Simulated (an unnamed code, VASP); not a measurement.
# Cross-check of BN between VASP and the unnamed code, part 2 of 2

Wanted: the spread between two codes on one cell, functional and k mesh. Of the first pair: The cell is taken from a series of runs on this material, whose earlier steps may have relaxed, scaled, displaced or heated it; both programs get it as it stands.

VASP 6.6.1 and the unnamed code.

So far: Starting point; VASP: relaxation of cell and atoms, LDA; the unnamed code: relaxation of cell and atoms, LDA; Comparison.

## (5) the unnamed code: relaxation, LDA

Level of this step: the unnamed code beside VASP: Kohn-Sham DFT, plane waves, LDA (unnamed code).

This run makes the geometry at which the two programs are then compared.

The structure compared here is the end of the unnamed-code relaxation.

The input, input.yaml:

```yaml
crystal:
  lattice:
    - [2.4632014281, 0.0, 0.0]
    - [-1.2316007141, 2.1331950114, 0.0]
    - [0.0, 0.0, 6.4266446272]
  atoms:
    - { symbol: B, position: [0.3333333333, 0.6666666667, 0.25] }
    - { symbol: B, position: [0.6666666667, 0.3333333333, 0.75] }
    - { symbol: "N", position: [0.3333333333, 0.6666666667, 0.75] }
    - { symbol: "N", position: [0.6666666667, 0.3333333333, 0.25] }
kpoints:
  mp_grid: { grid: [12, 12, 4] }
hamiltonian:
  xc: lda
  pseudopotentials: { kind: paw, paw: { folder: soft_1 }, xc_functional: pbe }
scf:
  occupations: { method: fixed }
output:
  forces: true
  stress: true
  eigenvalues: true
  write_density: true
  write_potential: true
  elf: true
  volumetric_format: npy
relax:
  adjacent_minimum: "off"
  f_tol: 0.001
  max_steps: 60
  cell: { stress_tol: 0.01, fix: [volume] }
```

The run is started by

```bash
> dft run input.yaml --threads 4 --pin off --max-ram 10240MiB --backend cpu --events-out ev --progress --plain --runs-dir out
```

Numbers of over 12 decimals in the logs are rounded to 6 here.

Output:

```text
[...]
Crystal: 4 atoms, lattice volume = 33.769 Å³
Basis set: ecut = 420 eV, 639 PW (Γ)
Bands: 12, of which v1, the nominal top of the filled ones, is band 8 counted from 1 (7 counted from 0)
Symmetry: 24 space group operations
[...]
k-points: 57 of 576
[...]
--- Relaxed structure (6 steps of the walk, 6 accepted, 2 SCFs on fresh bases) ---
[...]
cell:  # Å, volume = 33.7687 Å³
    - [2.486421, 2.913964832593443e-11, 0.0]
    - [-1.243210, 2.153303, 0.0]
    - [0.0, 0.0, 6.307176]
  atoms:
    - { symbol: B, position: [0.333333, 0.666667, 0.25] }
    - { symbol: B, position: [0.666667, 0.333333, 0.75] }
    - { symbol: N, position: [0.333333, 0.666667, 0.75] }
    - { symbol: N, position: [0.666667, 0.333333, 0.25] }
[key lines of the parts left out:]
SCF converged after 5 iterations
Free energy (F): -1052.700412 eV
Fermi energy:    5.188914 eV
P = ⅓ Tr σ = 0.9896 GPa (9.896 kbar)
```

It took 3.1 s on 4 threads of Arm Neoverse V2, shared host; peak memory 0.3 GiB.

## (6) VASP: single point, LDA, pair 2

The same cell, functional (in two slightly different forms) and mesh now go to VASP, with its own data sets.

The input, INCAR:

```
SYSTEM = BN
PREC = Accurate
ENCUT = 600
EDIFF = 1E-06
NELM = 120
ISMEAR = 0
SIGMA = 0.01
LREAL = .FALSE.
ALGO = Normal
GGA = CA
NBANDS = 14
LORBIT = 11
LWAVE = .FALSE.
LCHARG = .FALSE.
ISIF = 2
LASPH = .TRUE.
GGA_COMPAT = .FALSE.
EFERMI = MIDGAP
```

The input, POSCAR:

```
BN
1.0
    2.4864206601      0.0000000000      0.0000000000
   -1.2432103301      2.1533034561      0.0000000000
    0.0000000000      0.0000000000      6.3071756997
B N
2 2
Direct
    0.3333333333      0.6666666667      0.2500000000
    0.6666666667      0.3333333333      0.7500000000
    0.3333333333      0.6666666667      0.7500000000
    0.6666666667      0.3333333333      0.2500000000
```

The input, KPOINTS:

```
Automatic mesh
0
Gamma
12 12 4
0 0 0
```

PAW data sets: B and N (LDA family, release 64).

The run is started by

```bash
> mpirun -np 1 vasp_std
```

Output:

```text
[... set-up lines as in an earlier step ...]
 entering main loop
       N       E                     dE             d eps       ncg     rms          rms(c)
DAV:   1     0.558307384868E+02    0.55831E+02   -0.89686E+03  1596   0.119E+03
DAV:   2    -0.389748842982E+02   -0.94806E+02   -0.86273E+02  2264   0.246E+02
DAV:   3    -0.426024385507E+02   -0.36276E+01   -0.36030E+01  2094   0.474E+01
DAV:   4    -0.426266548076E+02   -0.24216E-01   -0.24208E-01  1836   0.442E+00
[...]
DAV:  10    -0.385816595399E+02    0.47087E-04   -0.55420E-04  1938   0.208E-01    0.235E-02
DAV:  11    -0.385816706633E+02   -0.11123E-04   -0.25942E-05  1896   0.442E-02    0.174E-02
DAV:  12    -0.385816702160E+02    0.44722E-06   -0.59871E-06  1854   0.191E-02
   1 F= -.38581670E+02 E0= -.38581670E+02  d E =0.000000E+00
```

OUTCAR, selected parts (step 6):

```text
  Total        0.3919583      0.3919583      0.1525030     -0.0000000     -0.0000000      0.0000000
  in kB       18.5966899     18.5966899      7.2355956     -0.0000000     -0.0000000      0.0000000
  external PRESSURE =      14.8096585 kB  Pullay stress =       0.0000000 kB

 POSITION                                       TOTAL-FORCE (eV/Angst)
 -----------------------------------------------------------------------------------
     -0.00000      1.43554      1.57679        -0.000000      0.000000      0.000000
      1.24321      0.71777      4.73038        -0.000000     -0.000000     -0.000000
     -0.00000      1.43554      4.73038         0.000000     -0.000000      0.000000
      1.24321      0.71777      1.57679         0.000000     -0.000000      0.000000
 -----------------------------------------------------------------------------------
    total drift:                               -0.000000      0.000000      0.000000

  FREE ENERGIE OF THE ION-ELECTRON SYSTEM (eV)
  ---------------------------------------------------
  free  energy   TOTEN  =       -38.5816702160 eV

  energy  without entropy=      -38.5816702160  energy(sigma->0) =      -38.58167022

[... 1 part as in an earlier step ...]

[... 2 further parts left out ...]
[key lines of the parts left out:]
E-fermi :   4.7232
```

The run ends at a pressure of 1.48 GPa.

## (7) Comparison

What differs besides the data sets and the points named for the pairs above, as far as they apply: the unnamed code's pressure holds a Pulay correction, VASP's none. Total energies have different zeros and are not compared.

Both answers:

```csv
quantity,unnamed code,VASP,difference
pressure (GPa),0.99,1.48,-0.49
gap on the k mesh (eV),4.001,3.989,+0.012
```

A gap on the mesh is an upper bound, since the band edges may lie between its points.

## (8) the unnamed code: relaxation, LDA

This run makes the geometry at which the two programs are then compared. The cell compared in this pair holds 35.86 Å³, against 33.77 Å³ for the pair before.

The structure compared here is the end of the unnamed-code relaxation.

input.yaml, the sections that differ from step 5:

```yaml
crystal:
  lattice:
    - [2.5129764837, 0.0, 0.0]
    - [-1.2564882418, 2.176301474, 0.0]
    - [0.0, 0.0, 6.5565108208]
  atoms:
    - { symbol: B, position: [0.3333333333, 0.6666666667, 0.25] }
    - { symbol: B, position: [0.6666666667, 0.3333333333, 0.75] }
    - { symbol: "N", position: [0.3333333333, 0.6666666667, 0.75] }
    - { symbol: "N", position: [0.6666666667, 0.3333333333, 0.25] }
output:
  forces: true
  stress: true
  eigenvalues: true
# kpoints, hamiltonian, scf, relax: as in step 5
```

The run is started by

```bash
> dft run input.yaml --threads 4 --pin off --max-ram 10240MiB --backend cpu --events-out ev --progress --plain --runs-dir out
```

Output:

```text
[...]
Crystal: 4 atoms, lattice volume = 35.858 Å³
Basis set: ecut = 420 eV, 711 PW (Γ)
Bands: 12, of which v1, the nominal top of the filled ones, is band 8 counted from 1 (7 counted from 0)
Symmetry: 24 space group operations
[...]
k-points: 57 of 576
[...]
--- Relaxed structure (6 steps of the walk, 6 accepted, 2 SCFs on fresh bases) ---
[...]
cell:  # Å, volume = 35.8575 Å³
    - [2.489717, -2.8600321709680002e-11, 0]
    - [-1.244859, 2.156158, 0]
    - [0, 0, 6.679588]
  atoms:
    - { symbol: B, position: [0.333333, 0.666667, 0.25] }
    - { symbol: B, position: [0.666667, 0.333333, 0.750000] }
    - { symbol: N, position: [0.333333, 0.666667, 0.750000] }
    - { symbol: N, position: [0.666667, 0.333333, 0.25] }
[key lines of the parts left out:]
SCF converged after 5 iterations
Free energy (F): -1052.701005 eV
Fermi energy:    4.489522 eV
P = ⅓ Tr σ = -0.6738 GPa (-6.738 kbar)
```

The job ended after 3 s (4 threads of Arm Neoverse V2, shared host; peak memory 0.3 GiB).

## (9) VASP: single point, LDA, pair 3

The same cell, functional (in two slightly different forms) and mesh now go to VASP, with its own data sets.

INCAR is that of step 6.

The input, POSCAR:

```
BN
1.0
    2.4897170041      0.0000000000      0.0000000000
   -1.2448585020      2.1561581738      0.0000000000
    0.0000000000      0.0000000000      6.6795877636
B N
2 2
Direct
    0.3333333333      0.6666666667      0.2500000000
    0.6666666667      0.3333333333      0.7500000000
    0.3333333333      0.6666666667      0.7500000000
    0.6666666667      0.3333333333      0.2500000000
```

KPOINTS is that of step 6.

The run is started by

```bash
> mpirun -np 1 vasp_std
```

Output:

```text
[... set-up lines as in an earlier step ...]
 entering main loop
       N       E                     dE             d eps       ncg     rms          rms(c)
DAV:   1     0.595587554399E+02    0.59559E+02   -0.88417E+03  1596   0.118E+03
DAV:   2    -0.386662955628E+02   -0.98225E+02   -0.88873E+02  2206   0.244E+02
DAV:   3    -0.426542290949E+02   -0.39879E+01   -0.39593E+01  2130   0.494E+01
DAV:   4    -0.426826698888E+02   -0.28441E-01   -0.28436E-01  1806   0.477E+00
[...]
DAV:  10    -0.385831047470E+02    0.19127E-04   -0.63027E-04  1968   0.217E-01    0.255E-02
DAV:  11    -0.385831212423E+02   -0.16495E-04   -0.24129E-05  1860   0.435E-02    0.183E-02
DAV:  12    -0.385831209374E+02    0.30493E-06   -0.66021E-06  1878   0.197E-02
   1 F= -.38583121E+02 E0= -.38583121E+02  d E =0.000000E+00
```

Parts of OUTCAR (step 9):

```text
  Total        0.0326961      0.0326961     -0.2066191      0.0000000      0.0000000      0.0000000
  in kB        1.4609202      1.4609202     -9.2321071      0.0000000      0.0000000      0.0000000
  external PRESSURE =      -2.1034222 kB  Pullay stress =       0.0000000 kB

 POSITION                                       TOTAL-FORCE (eV/Angst)
 -----------------------------------------------------------------------------------
     -0.00000      1.43744      1.66990         0.000000      0.000000      0.000000
      1.24486      0.71872      5.00969        -0.000000     -0.000000      0.000000
     -0.00000      1.43744      5.00969         0.000000     -0.000000      0.000000
      1.24486      0.71872      1.66990        -0.000000      0.000000      0.000000
 -----------------------------------------------------------------------------------
    total drift:                               -0.000000      0.000000      0.000000

  FREE ENERGIE OF THE ION-ELECTRON SYSTEM (eV)
  ---------------------------------------------------
  free  energy   TOTEN  =       -38.5831209374 eV

  energy  without entropy=      -38.5831209374  energy(sigma->0) =      -38.58312094

[... 1 part as in an earlier step ...]

[... 2 further parts left out ...]
[key lines of the parts left out:]
E-fermi :   4.2274
```

The run ends at a pressure of -0.21 GPa.

## (10) Side by side

The two programs side by side:

| quantity | unnamed code | VASP | difference |
| --- | --- | --- | --- |
| pressure (GPa) | -0.67 | -0.21 | -0.46 |
| gap on the k mesh (eV) | 4.122 | 4.110 | +0.012 |

A gap on the mesh is an upper bound, since the band edges may lie between its points.

## (11) Summary of results

- difference in edge c after relaxation, in the typed setting (relaxation of cell and atoms, LDA): 0.85 %
- difference in gap on the k mesh (single point, LDA, pair 2): 0.012 eV
- difference in gap on the k mesh (single point, LDA, pair 3): 0.012 eV

**Reading.** The difference in edge c after relaxation, in the typed setting is 0.85 % (relaxation of cell and atoms, LDA), within the 1.2 % picked in this series as the mark of a large difference, as far as the stopping tolerances let one tell. How closely two codes agree says nothing of how well the functional describes the real material.

[Lines on the potential files, build, host, timing and source positions are cut from VASP's logs without a mark.]

[Logs are printed without paths, hosts, clocks, repeated set-up lines and the standing remarks that a program may print on its own settings, such as how far it seeks lower states.]

[Hosts, paths, dates, database ids (printed as entryN), source tags and the programs' standing remarks are cut or masked in the printed files.]

[VASP runs that did not converge can be left out without a line of their own.]
